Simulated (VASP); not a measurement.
# CoSi4W2 in VASP: single point with PBEsol

Aim: the single point of CoSi4W2 with PBEsol.

Program: VASP 6.6.1. These are calculated values, not measurements. Logs are shortened: lines on timing, memory, paths and dates and some standing lists are left out, and cuts for length are marked.

## Step 1: The cell of the first run

The cell holds a slab with vacuum, 7 atoms: a = 3.202 Å, b = 3.202 Å, c = 25.495 Å, α = 90.00°, β = 90.00°, γ = 90.00°.

## Step 2: Single point, PBEsol, collinear spin, ferromagnetic start

INCAR

```
SYSTEM = CoSi4W2
ALGO = Normal
DIPOL = 0.5 0.5 0.490
EDIFF = 1E-6
ENCUT = 520
GGA = PS
IDIPOL = 3
ISIF = 2
ISMEAR = 0
ISPIN = 2
LASPH = .TRUE.
LCHARG = .FALSE.
LDIPOL = .TRUE.
LMAXMIX = 4
LORBIT = 11
LREAL = .FALSE.
LWAVE = .FALSE.
MAGMOM = 0 0 0 0 0 0 3
NBANDS = 40
NELM = 150
PREC = Accurate
SIGMA = 0.1
```

KPOINTS

```
k-points
0
G
  9 9 1
  0 0 0
```

POSCAR

```
CoSi4W2
1.0
    3.2024995621      0.0000000000      0.0000000000
    0.0000000000      3.2024995621      0.0000000000
    0.0000000000      0.0000000000     25.4948902205
Si W Co
4 2 1
Direct
    0.0000000000      0.0000000000      0.3334001412
    0.0000000000      0.0000000000      0.4348723945
    0.5000000000      0.5000000000      0.4849860848
    0.5000000000      0.5000000000      0.5873310769
    0.5000000000      0.5000000000      0.3841362679
    0.0000000000      0.0000000000      0.5346728194
    0.5000000000      0.5000000000      0.6711371365
```

Potentials or basis: VASP PAW PBE potentials, release 64 (Si, W_sv, Co).

On the command line:

```
$ cat potpaw_PBE.64/Si/POTCAR potpaw_PBE.64/W_sv/POTCAR potpaw_PBE.64/Co/POTCAR > POTCAR
$ mpirun -np 1 vasp_std > vasp.out
```

OUTCAR:

```text
SYSTEM = CoSi4W2
   EDIFF = 1E-6
   ENCUT = 520
   GGA = PS
   ISIF = 2
   ISMEAR = 0
   ISPIN = 2
   LASPH = .TRUE.
   LORBIT = 11
   LREAL = .FALSE.
   NELM = 150
   PREC = Accurate

 ion  position               nearest neighbor table
   1  0.000  0.000  0.333-   2 2.59   5 2.61   5 2.61   5 2.61   5 2.61
   2  0.000  0.000  0.435-   6 2.54   1 2.59   3 2.60   3 2.60   3 2.60   3 2.60   5 2.61   5 2.61
                             5 2.61   5 2.61
   3  0.500  0.500  0.485-   5 2.57   6 2.59   6 2.59   6 2.59   6 2.59   2 2.60   2 2.60   2 2.60
                             2 2.60   4 2.61
   4  0.500  0.500  0.587-   7 2.14   3 2.61   6 2.63   6 2.63   6 2.63   6 2.63
   5  0.500  0.500  0.384-   3 2.57   2 2.61   2 2.61   2 2.61   2 2.61   1 2.61   1 2.61   1 2.61
                             1 2.61
   6  0.000  0.000  0.535-   2 2.54   3 2.59   3 2.59   3 2.59   3 2.59   4 2.63   4 2.63   4 2.63
                             4 2.63
   7  0.500  0.500  0.671-   4 2.14

  LATTYP: Found a simple tetragonal cell.
 ALAT       =     3.2024995621
 C/A-ratio  =     7.9609348030

  Lattice vectors:

 A1 = (   3.2024995621,   0.0000000000,   0.0000000000)
 A2 = (   0.0000000000,   3.2024995621,   0.0000000000)
 A3 = (   0.0000000000,   0.0000000000,  25.4948902205)

Analysis of symmetry for initial positions (statically):
=====================================================================
 Subroutine PRICEL returns:
 Original cell was already a primitive cell.

 Routine SETGRP: Setting up the symmetry group for a
 simple tetragonal supercell.

 Subroutine GETGRP returns: Found  8 space group operations
 (whereof  8 operations were pure point group operations)
 out of a pool of 16 trial point group operations.

The static configuration has the point symmetry C_4v.

Analysis of symmetry for dynamics (positions and initial velocities):
=====================================================================
 Subroutine PRICEL returns:
 Original cell was already a primitive cell.

 Routine SETGRP: Setting up the symmetry group for a
 simple tetragonal supercell.

 Subroutine GETGRP returns: Found  8 space group operations
 (whereof  8 operations were pure point group operations)
 out of a pool of 16 trial point group operations.

The dynamic configuration has the point symmetry C_4v.

Analysis of structural, dynamic, and magnetic symmetry:
=====================================================================
 Subroutine PRICEL returns:
 Original cell was already a primitive cell.

 Routine SETGRP: Setting up the symmetry group for a
 simple tetragonal supercell.

 Subroutine GETGRP returns: Found  8 space group operations
 (whereof  8 operations were pure point group operations)
 out of a pool of 16 trial point group operations.

The overall configuration has the point symmetry C_4v.

 Subroutine INISYM returns: Found  8 space group operations
 (whereof  8 operations are pure point group operations),
 and found     1 'primitive' translations

----------------------------------------------------------------------------------------

                                     Primitive cell

  volume of cell :     261.4757

  direct lattice vectors                    reciprocal lattice vectors
     3.202499562  0.000000000  0.000000000     0.312256093  0.000000000  0.000000000
     0.000000000  3.202499562  0.000000000     0.000000000  0.312256093  0.000000000
     0.000000000  0.000000000 25.494890221     0.000000000  0.000000000  0.039223546

  length of vectors
     3.202499562  3.202499562 25.494890221     0.312256093  0.312256093  0.039223546

  position of ions in fractional coordinates (direct lattice)
     0.000000000  0.000000000  0.333400141
     0.000000000  0.000000000  0.434872394
     0.500000000  0.500000000  0.484986085
     0.500000000  0.500000000  0.587331077
     0.500000000  0.500000000  0.384136268
     0.000000000  0.000000000  0.534672819
     0.500000000  0.500000000  0.671137137

  ion indices of the primitive-cell ions
[... 56 lines left out ...]
   dimension x,y,z NGXF=    48 NGYF=   48 NGZF=  384
   ions per type =               4   2   1
   NGX,Y,Z   is equivalent  to a cutoff of  12.46, 12.46, 12.52 a.u.
   NGXF,Y,Z  is equivalent  to a cutoff of  24.92, 24.92, 25.04 a.u.
 SYSTEM =  CoSi4W2
   PREC   = accura    normal or accurate (medium, high low for compatibility)
   ISTART =      0    job   : 0-new  1-cont  2-samecut
   ICHARG =      2    charge: 1-file 2-atom 10-const
   ISPIN  =      2    spin polarized calculation?
   LNONCOLLINEAR =      F non collinear calculations
   LSORBIT =      F    spin-orbit coupling
   LASPH  =      T    aspherical Exc in radial PAW
   ENCUT  =  520.0 eV  38.22 Ry    6.18 a.u.   5.95  5.95 47.40*2*pi/ulx,y,z
   NELM   =    150;   NELMIN=  2; NELMDL= -5     # of ELM steps
   EDIFF  = 0.1E-05   stopping-criterion for ELM
   LREAL  =      F    real-space projection
   EDIFFG = 0.1E-04   stopping-criterion for IOM
   NSW    =      0    number of steps for IOM
   IBRION =     -1    ionic relax: 0-MD 1-quasi-New 2-CG
   NFREE  =      0    steps in history (QN), initial steepest desc. (CG)
   ISIF   =      2    stress and relaxation
   ISYM   =      2    0-nonsym 1-usesym 2-fastsym
   POTIM  = 0.5000    time-step for ionic-motion
   TEBEG  =    0.0;   TEEND  =   0.0 temperature during run
   PSTRESS=    0.0 pullay stress
   NELECT =      53.0000    total number of electrons
   NUPDOWN=      -1.0000    fix difference up-down
   EMIN   =  10.00;   EMAX   =-10.00  energy-range for DOS
   EFERMI =   0.00;   METHOD = LEGACY
   ISMEAR =     0;   SIGMA  =   0.10  broadening in eV -4-tet -1-fermi 0-gaus
   EFERMI_NEDOS =   21; number of points for ismear=-14 and -15
   IALGO  =     38    algorithm
   IMIX   =      4    mixing-type and parameters
     AMIX     =   0.40;   BMIX     =  1.00
     AMIX_MAG =   1.60;   BMIX_MAG =  1.00
  volume/ion in A,a.u.               =      37.35       252.07
  Fermi-wavevector in a.u.,A,eV,Ry     =   0.961663  1.817280 12.582616  0.924796
  Thomas-Fermi vector in A             =   2.091055
   LORBIT       =     11    0 simple, 1 ext, 2 COOP (PROOUT), +10 PAW based schemes
   GGA     = PS    functional components
   LHFCALC =     F    Hartree Fock is set to
   AEXX    =    0.0000 exact exchange contribution
   IVDW    =     0    specifies the selected vdW correction
   LEPSILON=     F    determine dielectric tensor
   LRPA    =     F    only Hartree local field effects (RPA)
 spin polarized calculation
 Gauss-broadening in eV      SIGMA  =   0.10
  energy-cutoff  :      520.00
  volume of cell :      261.48
 maximum number of plane-waves:      7115
 NGX is ok and might be reduce to    24
   NGX = 11   NGY = 11   NGZ = 95

 dipolmoment           0.000000      0.000000      0.006580 electrons x Angstroem

 number of electron      52.9999991 magnetization       1.5397114

 dipolmoment           0.000000      0.000000     -0.025305 electrons x Angstroem

 Free energy of the ion-electron system (eV)
  ---------------------------------------------------
  ext. energy  EPLUGINS =         0.00000000
  ---------------------------------------------------
  free energy    TOTEN  =       -55.26075344 eV

  energy without entropy =      -55.23292869  energy(sigma->0) =      -55.24684107

 E-fermi :   1.2674     XC(G=0):  -5.4907

 val. band max:        1.2655452955   @ k =   0.4444   0.0000   0.0000
 cond. band min:       1.2730325836   @ k =   0.4444   0.2222   0.0000
 fundamental gap:      0.0074872881
 Fermi energy:         1.2674046238

 spin component 1

 k-point     1 :       0.0000    0.0000    0.0000
  band No.  band energies     occupation
      1     -72.4269      1.00000
      2     -72.3975      1.00000
      3     -36.6997      1.00000
      4     -36.6792      1.00000
      5     -36.6466      1.00000
      6     -36.6466      1.00000
[... 604 lines left out ...]
     37       5.4511      0.00000
     38       6.0064      0.00000
 Fermi energy:         1.2674046238

 spin component 2

 k-point     1 :       0.0000    0.0000    0.0000
  band No.  band energies     occupation
      1     -72.4279      1.00000
      2     -72.4098      1.00000
      3     -36.7025      1.00000
      4     -36.6899      1.00000
      5     -36.6479      1.00000
      6     -36.6479      1.00000
[... 604 lines left out ...]
     37       5.4726      0.00000
     38       5.9983      0.00000
 [bands above 38 left out]

------------------------ aborting loop because EDIFF is reached ----------------------------------------

 vacuum level on the upper side and lower side of the slab       (xc-potential included)        -0.188         0.240

  FORCE on cell =-STRESS in cart. coord.  units (eV):
  Direction    XX          YY          ZZ          XY          YZ          ZX
  --------------------------------------------------------------------------------------
  -------------------------------------------------------------------------------------
  Total       -4.9467921     -4.9467921     -0.6362024      0.0000000      0.0000000     -0.0000000
  in kB      -30.3111867    -30.3111867     -3.8982938      0.0000000      0.0000000     -0.0000000
  external PRESSURE =     -21.5068891 kB  Pullay stress =       0.0000000 kB

 VOLUME and BASIS-vectors are now :
 -----------------------------------------------------------------------------
  energy-cutoff  :      520.00
  volume of cell :      261.48
      direct lattice vectors                 reciprocal lattice vectors
     3.202499562  0.000000000  0.000000000     0.312256093  0.000000000  0.000000000
     0.000000000  3.202499562  0.000000000     0.000000000  0.312256093  0.000000000
     0.000000000  0.000000000 25.494890221     0.000000000  0.000000000  0.039223546

 POSITION                                       TOTAL-FORCE (eV/Angst)
 -----------------------------------------------------------------------------------
      0.00000      0.00000      8.50000        -0.000000      0.000000      0.295889
      0.00000      0.00000     11.08702        -0.000000      0.000000     -0.298477
      1.60125      1.60125     12.36467        -0.000000      0.000000      0.000869
      1.60125      1.60125     14.97394        -0.000000      0.000000     -0.014229
      1.60125      1.60125      9.79351        -0.000000     -0.000000     -0.014880
      0.00000      0.00000     13.63142        -0.000000      0.000000     -0.002477
      1.60125      1.60125     17.11057         0.000000      0.000000      0.033306
 -----------------------------------------------------------------------------------
    total drift:                                0.000000      0.000000      0.000075

  FREE ENERGIE OF THE ION-ELECTRON SYSTEM (eV)
  ---------------------------------------------------
  free  energy   TOTEN  =       -55.2607534447 eV

  energy  without entropy=      -55.2329286866  energy(sigma->0) =      -55.24684107

 vacuum level on the upper side and lower side of the slab         5.306         5.760

 total charge

# of ion       s       p       d       tot
------------------------------------------
    1        0.830   0.789   0.000   1.619
    2        0.733   0.898   0.000   1.631
    3        0.736   0.904   0.000   1.640
    4        0.784   0.852   0.000   1.636
    5        2.319   6.272   3.599  12.190
    6        2.326   6.278   3.583  12.186
    7        0.425   0.147   7.304   7.877
--------------------------------------------------
tot          8.154  16.140  14.486  38.779

 magnetization (x)

# of ion       s       p       d       tot
------------------------------------------
    1       -0.002  -0.006   0.000  -0.008
    2       -0.000  -0.001   0.000  -0.001
    3        0.004   0.001   0.000   0.005
    4       -0.001  -0.026   0.000  -0.027
    5        0.001   0.001  -0.003  -0.002
    6        0.000  -0.002  -0.027  -0.028
    7        0.028  -0.013   1.657   1.673
--------------------------------------------------
tot          0.030  -0.047   1.627   1.611
```

It took 33 min on 1 thread of Intel Xeon 8259CL, shared host; peak memory 0.57 GiB.

Results:

```
Free energy                                           : -55.2608 eV
Largest force                                         : 0.298 eV/Å
Net moment                                            : 1.54 μB per cell
Site moments                                          : Si -0.01, -0.00, +0.01, -0.03; W -0.00, -0.03; Co +1.67 μB
Valence electrons inside the program's atomic spheres : Si 1.62, 1.63, 1.64 (each value once); W 12.19; Co 7.88
```

Forces in eV/Å, atoms in the order of the input:
```
Si   0.000  0.000  0.296
Si   0.000  0.000 -0.298
Si   0.000  0.000  0.001
Si   0.000  0.000 -0.014
W    0.000  0.000 -0.015
W    0.000  0.000 -0.002
Co   0.000  0.000  0.033
```

Caveat: the PAW data sets were made with another functional, which shifts forces and pressure a little; spin-orbit coupling is left out, which moves the levels of the heavy elements.
